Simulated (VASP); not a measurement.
# BaTiO3: X-ray absorption with a core hole

Wanted: the near-edge structure of BaTiO3. The cell has space group P4/mmm. Within 0.03 Å the cell has the higher symmetry Pm-3m, so small anisotropies below come from that deviation of the entry. The start is a cell from a database of measured crystal structures.

Main program and level: VASP 6.6.1; PBE, no spin polarisation; plane waves and PAW (O, Ba_sv_GW, Ti_sv, O), in the first sound run; inputs show where later runs differ.

## (1) The starting structure

It takes space group P4/mmm (No. 123, tetragonal). Conventional cell: a = 4.000 Å, b = 4.000 Å, c = 4.018 Å, α = 90.00°, β = 90.00°, γ = 90.00°. Nearest to O lie 2 Ti at 2.00 Å and 4 Ba at 2.83 Å. Nearest to Ba lie 12 O at 2.83 Å. Nearest to Ti lie 6 O at 2.00 to 2.01 Å. O has 2 Ti at 2.01 Å and 4 Ba at 2.83 Å nearest. Farther neighbours and most contacts between anions are not listed.

Coordinates:

```xyz
10
Lattice="-3.9998 3.9998 0.0000 -3.9998 -3.9998 0.0000 3.9998 0.0000 4.0180" Properties=species:S:1:pos:R:3 pbc="T T T"
O     0.0000   -1.9999    2.0090
Ba   -3.9998    0.0000    0.0000
Ba    0.0000    0.0000    0.0000
Ti   -1.9999    1.9999    2.0090
Ti   -1.9999   -1.9999    2.0090
O     0.0000    1.9999    2.0090
O    -1.9999    0.0000    2.0090
O     1.9999    0.0000    2.0090
O    -1.9999    1.9999    0.0000
O    -1.9999   -1.9999    0.0000
```

## (2) Supercell without a hole

The cell without a hole gives, with ICORELEVEL = 1, the Kohn-Sham core levels of the initial state. It is a supercell, which puts a hole 5.7 Å from its nearest image.

Input file INCAR:

```
SYSTEM = BaTiO3
PREC = Accurate
ENCUT = 400
EDIFF = 1E-05
NELM = 100
ISMEAR = 0
SIGMA = 0.05
LREAL = .FALSE.
ALGO = Normal
GGA = PE
NBANDS = 50
LASPH = .TRUE.
LWAVE = .FALSE.
LCHARG = .FALSE.
KPAR = 2
NCORE = 4
ICORELEVEL = 1
```

Input file POSCAR:

```
BaTiO3
1.0
   -3.9998000000      3.9998000000      0.0000000000
   -3.9998000000     -3.9998000000      0.0000000000
    3.9998000000      0.0000000000      4.0180000000
O Ba Ti O
1 2 2 5
Direct
    0.0000000000      0.5000000000      0.5000000000
    0.5000000000      0.5000000000      0.0000000000
    0.0000000000      0.0000000000      0.0000000000
    0.7500000000      0.2500000000      0.5000000000
    0.2500000000      0.7500000000      0.5000000000
    0.5000000000      0.0000000000      0.5000000000
    0.5000000000      0.5000000000      0.5000000000
    0.0000000000      0.0000000000      0.5000000000
    0.5000000000      0.0000000000      0.0000000000
    0.0000000000      0.5000000000      0.0000000000
```

Input file KPOINTS:

```
Automatic mesh
0
Gamma
3 3 3
0 0 0
```

PAW data sets: O, Ba_sv_GW, Ti_sv and O (PBE family, release 64).

Command:

```
$ mpirun -np 8 vasp_std
```

What it wrote:

```text
[banner, memory and clock lines left out]
running    8 mpi-ranks, on    1 nodes
 distrk:  each k-point on    4 cores,    2 groups
 distr:  one band on    4 cores,    1 groups

 POSCAR found type information on POSCAR O BaTiO
 POSCAR found :  4 types and      10 ions
 LDA part: xc-table for (Slater+PW92), standard interpolation
 POSCAR, INCAR and KPOINTS ok, starting setup
 FFT: planning ... GRIDC
 FFT: planning ... GRID_SOFT
 FFT: planning ... GRID
 WAVECAR not read
 entering main loop
       N       E                     dE             d eps       ncg     rms          rms(c)
DAV:   1     0.119995537984E+04    0.12000E+04   -0.30534E+04   800   0.148E+03
DAV:   2     0.176527191593E+03   -0.10234E+04   -0.99206E+03   864   0.609E+02
DAV:   3    -0.826308831449E+02   -0.25916E+03   -0.24577E+03  1380   0.280E+02
DAV:   4    -0.104230694746E+03   -0.21600E+02   -0.21470E+02  1472   0.103E+02
DAV:   5    -0.105602733755E+03   -0.13720E+01   -0.13706E+01  1496   0.214E+01    0.321E+01
DAV:   6    -0.826369645179E+02    0.22966E+02   -0.11933E+02  1232   0.737E+01    0.118E+01
DAV:   7    -0.833530298655E+02   -0.71607E+00   -0.25498E+01  1272   0.325E+01    0.937E+00
DAV:   8    -0.831561772064E+02    0.19685E+00   -0.17941E+00  1384   0.873E+00    0.619E+00
DAV:   9    -0.830579925714E+02    0.98185E-01   -0.56899E-01  1286   0.544E+00    0.147E+00
DAV:  10    -0.830785724845E+02   -0.20580E-01   -0.11914E-01  1458   0.192E+00    0.824E-01
DAV:  11    -0.830699678388E+02    0.86046E-02   -0.20089E-02  1288   0.105E+00    0.424E-01
DAV:  12    -0.830690221606E+02    0.94568E-03   -0.16779E-02  1190   0.907E-01    0.129E-01
DAV:  13    -0.830684126230E+02    0.60954E-03   -0.23058E-03  1192   0.387E-01    0.764E-02
DAV:  14    -0.830684004172E+02    0.12206E-04   -0.68729E-04  1264   0.142E-01    0.396E-02
DAV:  15    -0.830684255168E+02   -0.25100E-04   -0.69679E-05   934   0.725E-02    0.358E-02
DAV:  16    -0.830684040835E+02    0.21433E-04   -0.53022E-05   890   0.756E-02    0.118E-02
DAV:  17    -0.830684029298E+02    0.11538E-05   -0.40958E-06   570   0.204E-02
   1 F= -.83068403E+02 E0= -.83068403E+02  d E =-.267041E-25
```

Run time: 29 s. Hardware: 8 MPI ranks of AMD EPYC 7R43, shared host; peak memory 1.1 GiB; 3.6 min of CPU time.

Lines that name or quote the potential files are left out of all logs, and their timing lines are given in words.

OUTCAR, selected parts (step 2):

```text
ion  position               nearest neighbor table
   1  0.000  0.500  0.500-   4 2.00   5 2.00
   2  0.500  0.500  0.000-
   3  0.000  0.000  0.000-
   4  0.750  0.250  0.500-   1 2.00   6 2.00   7 2.00   8 2.00  10 2.01   9 2.01
   5  0.250  0.750  0.500-   1 2.00   6 2.00   7 2.00   8 2.00   9 2.01  10 2.01
   6  0.500  0.000  0.500-   4 2.00   5 2.00
   7  0.500  0.500  0.500-   4 2.00   5 2.00
   8  0.000  0.000  0.500-   4 2.00   5 2.00
   9  0.500  0.000  0.000-   4 2.01   5 2.01
  10  0.000  0.500  0.000-   5 2.01   4 2.01

  LATTYP: Found a body centered tetragonal cell.
 ALAT       =     5.6565714068
 C/A-ratio  =     1.4206485558

 Subroutine GETGRP returns: Found  8 space group operations
 (whereof  4 operations were pure point group operations)

The static configuration has the point symmetry C_2h.
 The point group associated with its full space group is D_2h.

 Found      8 irreducible k-points:

   k-points           NKPTS =      8   k-points in BZ     NKDIM =      8   number of bands    NBANDS=     50

   dimension x,y,z NGX =    40 NGY =   40 NGZ =   40
   dimension x,y,z NGXF=    80 NGYF=   80 NGZF=   80

   ENCUT  =  400.0 eV  29.40 Ry    5.42 a.u.   9.22  9.22  9.25*2*pi/ulx,y,z

   NELECT =      80.0000    total number of electrons

 k-points in reciprocal lattice and weights: Automatic mesh
   0.00000000  0.00000000  0.00000000       0.037
   0.33333333  0.00000000  0.00000000       0.296
   0.33333333  0.33333333  0.00000000       0.148
   0.33333333 -0.33333333  0.33333333       0.148
  -0.33333333  0.33333333  0.00000000       0.074
   0.33333333  0.33333333 -0.33333333       0.074
   0.00000000  0.00000000  0.33333333       0.074
   0.33333333  0.00000000  0.33333333       0.148

 the core state eigenenergies are
   1-  1s   -498.7040
   2-  1s -37234.6840  2s  -5872.1771  2p  -5263.3844  3s  -1227.7045  3p  -1032.6383
       3d   -749.5924  4s   -228.8605  4p   -165.9704  4d    -74.7171
   3-  1s -37234.6840  2s  -5872.1771  2p  -5263.3844  3s  -1227.7045  3p  -1032.6383
       3d   -749.5924  4s   -228.8605  4p   -165.9704  4d    -74.7171
   4-  1s  -4857.3328  2s   -526.3830  2p   -433.6358
   5-  1s  -4857.3328  2s   -526.3830  2p   -433.6358
   6-  1s   -498.7033
   7-  1s   -498.7035
   8-  1s   -498.7035
   9-  1s   -498.6901
  10-  1s   -498.6901

 E-fermi :   5.7660

 k-point     1 :       0.0000    0.0000    0.0000
  band No.  band energies     occupation
    ...
     36       5.2824      2.00000
     37       5.2824      2.00000
     38       5.3912      2.00000
     39       5.3913      2.00000
     40       5.4052      2.00000
     41       7.1654      0.00000
     42       7.1654      0.00000
     43       7.1735      0.00000
     44       9.2826      0.00000
     45       9.3165      0.00000
    ...

 k-point     2 :       0.3333    0.0000    0.0000
  band No.  band energies     occupation
    ...
     36       4.8022      2.00000
     37       4.8147      2.00000
     38       4.8680      2.00000
     39       4.8870      2.00000
     40       5.0893      2.00000
     41       7.9419      0.00000
     42       8.0039      0.00000
     43       8.0118      0.00000
     44       9.0725      0.00000
     45       9.0730      0.00000
    ...

 k-point     3 :       0.3333    0.3333    0.0000
  band No.  band energies     occupation
    ...
     36       4.3888      2.00000
     37       4.4579      2.00000
     38       4.4800      2.00000
     39       4.5341      2.00000
     40       5.0859      2.00000
     41       8.0867      0.00000
     42       8.4786      0.00000
     43       8.5770      0.00000
     44       8.8960      0.00000
     45       8.9645      0.00000
    ...

  Total       -2.0854403     -2.0847244     -2.7676856      0.0000000     -0.0000000      0.0000000
  in kB      -25.9891370    -25.9802155    -34.4914021      0.0000000     -0.0000000      0.0000000
  external PRESSURE =     -28.8202515 kB  Pullay stress =       0.0000000 kB

  energy-cutoff  :      400.00
  volume of cell :      128.56
      direct lattice vectors                 reciprocal lattice vectors
    -3.999800000  3.999800000  0.000000000    -0.125006250  0.125006250  0.124440020
    -3.999800000 -3.999800000  0.000000000    -0.125006250 -0.125006250  0.124440020
     3.999800000  0.000000000  4.018000000     0.000000000  0.000000000  0.248880040

 POSITION                                       TOTAL-FORCE (eV/Angst)
 -----------------------------------------------------------------------------------
      0.00000     -1.99990      2.00900         0.000000     -0.000000      0.000000
     -3.99980      0.00000      0.00000         0.000000      0.000000      0.000000
      0.00000      0.00000      0.00000        -0.000000     -0.000000      0.000000
     -1.99990      1.99990      2.00900        -0.000057     -0.000000     -0.000000
     -1.99990     -1.99990      2.00900         0.000057     -0.000000      0.000000
      0.00000      1.99990      2.00900         0.000000     -0.000000      0.000000
     -1.99990      0.00000      2.00900        -0.000000     -0.000000      0.000000
      1.99990      0.00000      2.00900         0.000000      0.000000      0.000000
     -1.99990      1.99990      0.00000        -0.000000     -0.000000      0.000000
     -1.99990     -1.99990      0.00000        -0.000000     -0.000000      0.000000
 -----------------------------------------------------------------------------------
    total drift:                               -0.000000     -0.000000     -0.000000

  FREE ENERGIE OF THE ION-ELECTRON SYSTEM (eV)
  ---------------------------------------------------
  free  energy   TOTEN  =       -83.0684029298 eV

  energy  without entropy=      -83.0684029298  energy(sigma->0) =      -83.06840293

[... 3 further parts left out ...]
```

These are scalar-relativistic Kohn-Sham levels of the ground state, with no core hole, so they are not binding energies.

Numbers from this step:

| Property | Result |
| --- | --- |
| free energy (TOTEN) | -83.0684 eV |
| Fermi energy | 5.766 eV |
| pressure | -2.882 GPa |

The two shallowest core shells, for the first atom of each element alone. Core levels, by row:

```
atom  shell  level below the valence-band top (eV)
  O1     1s                                  504.1
 Ba2     4p                                  171.4
 Ba2     4d                                  80.12
 Ti4     2s                                  531.8
 Ti4     2p                                    439
  O9     1s                                  504.1
```

[end of part 1 of 3]

[Lines on the potential files, build, host, timing and source positions are cut from VASP's logs without a mark.]

[Logs are printed without paths, hosts, clocks, repeated set-up lines and the standing remarks that a program may print on its own settings, such as how far it seeks lower states.]

[Hosts, paths, dates, database ids (printed as entryN), source tags and the programs' standing remarks are cut or masked in the printed files.]
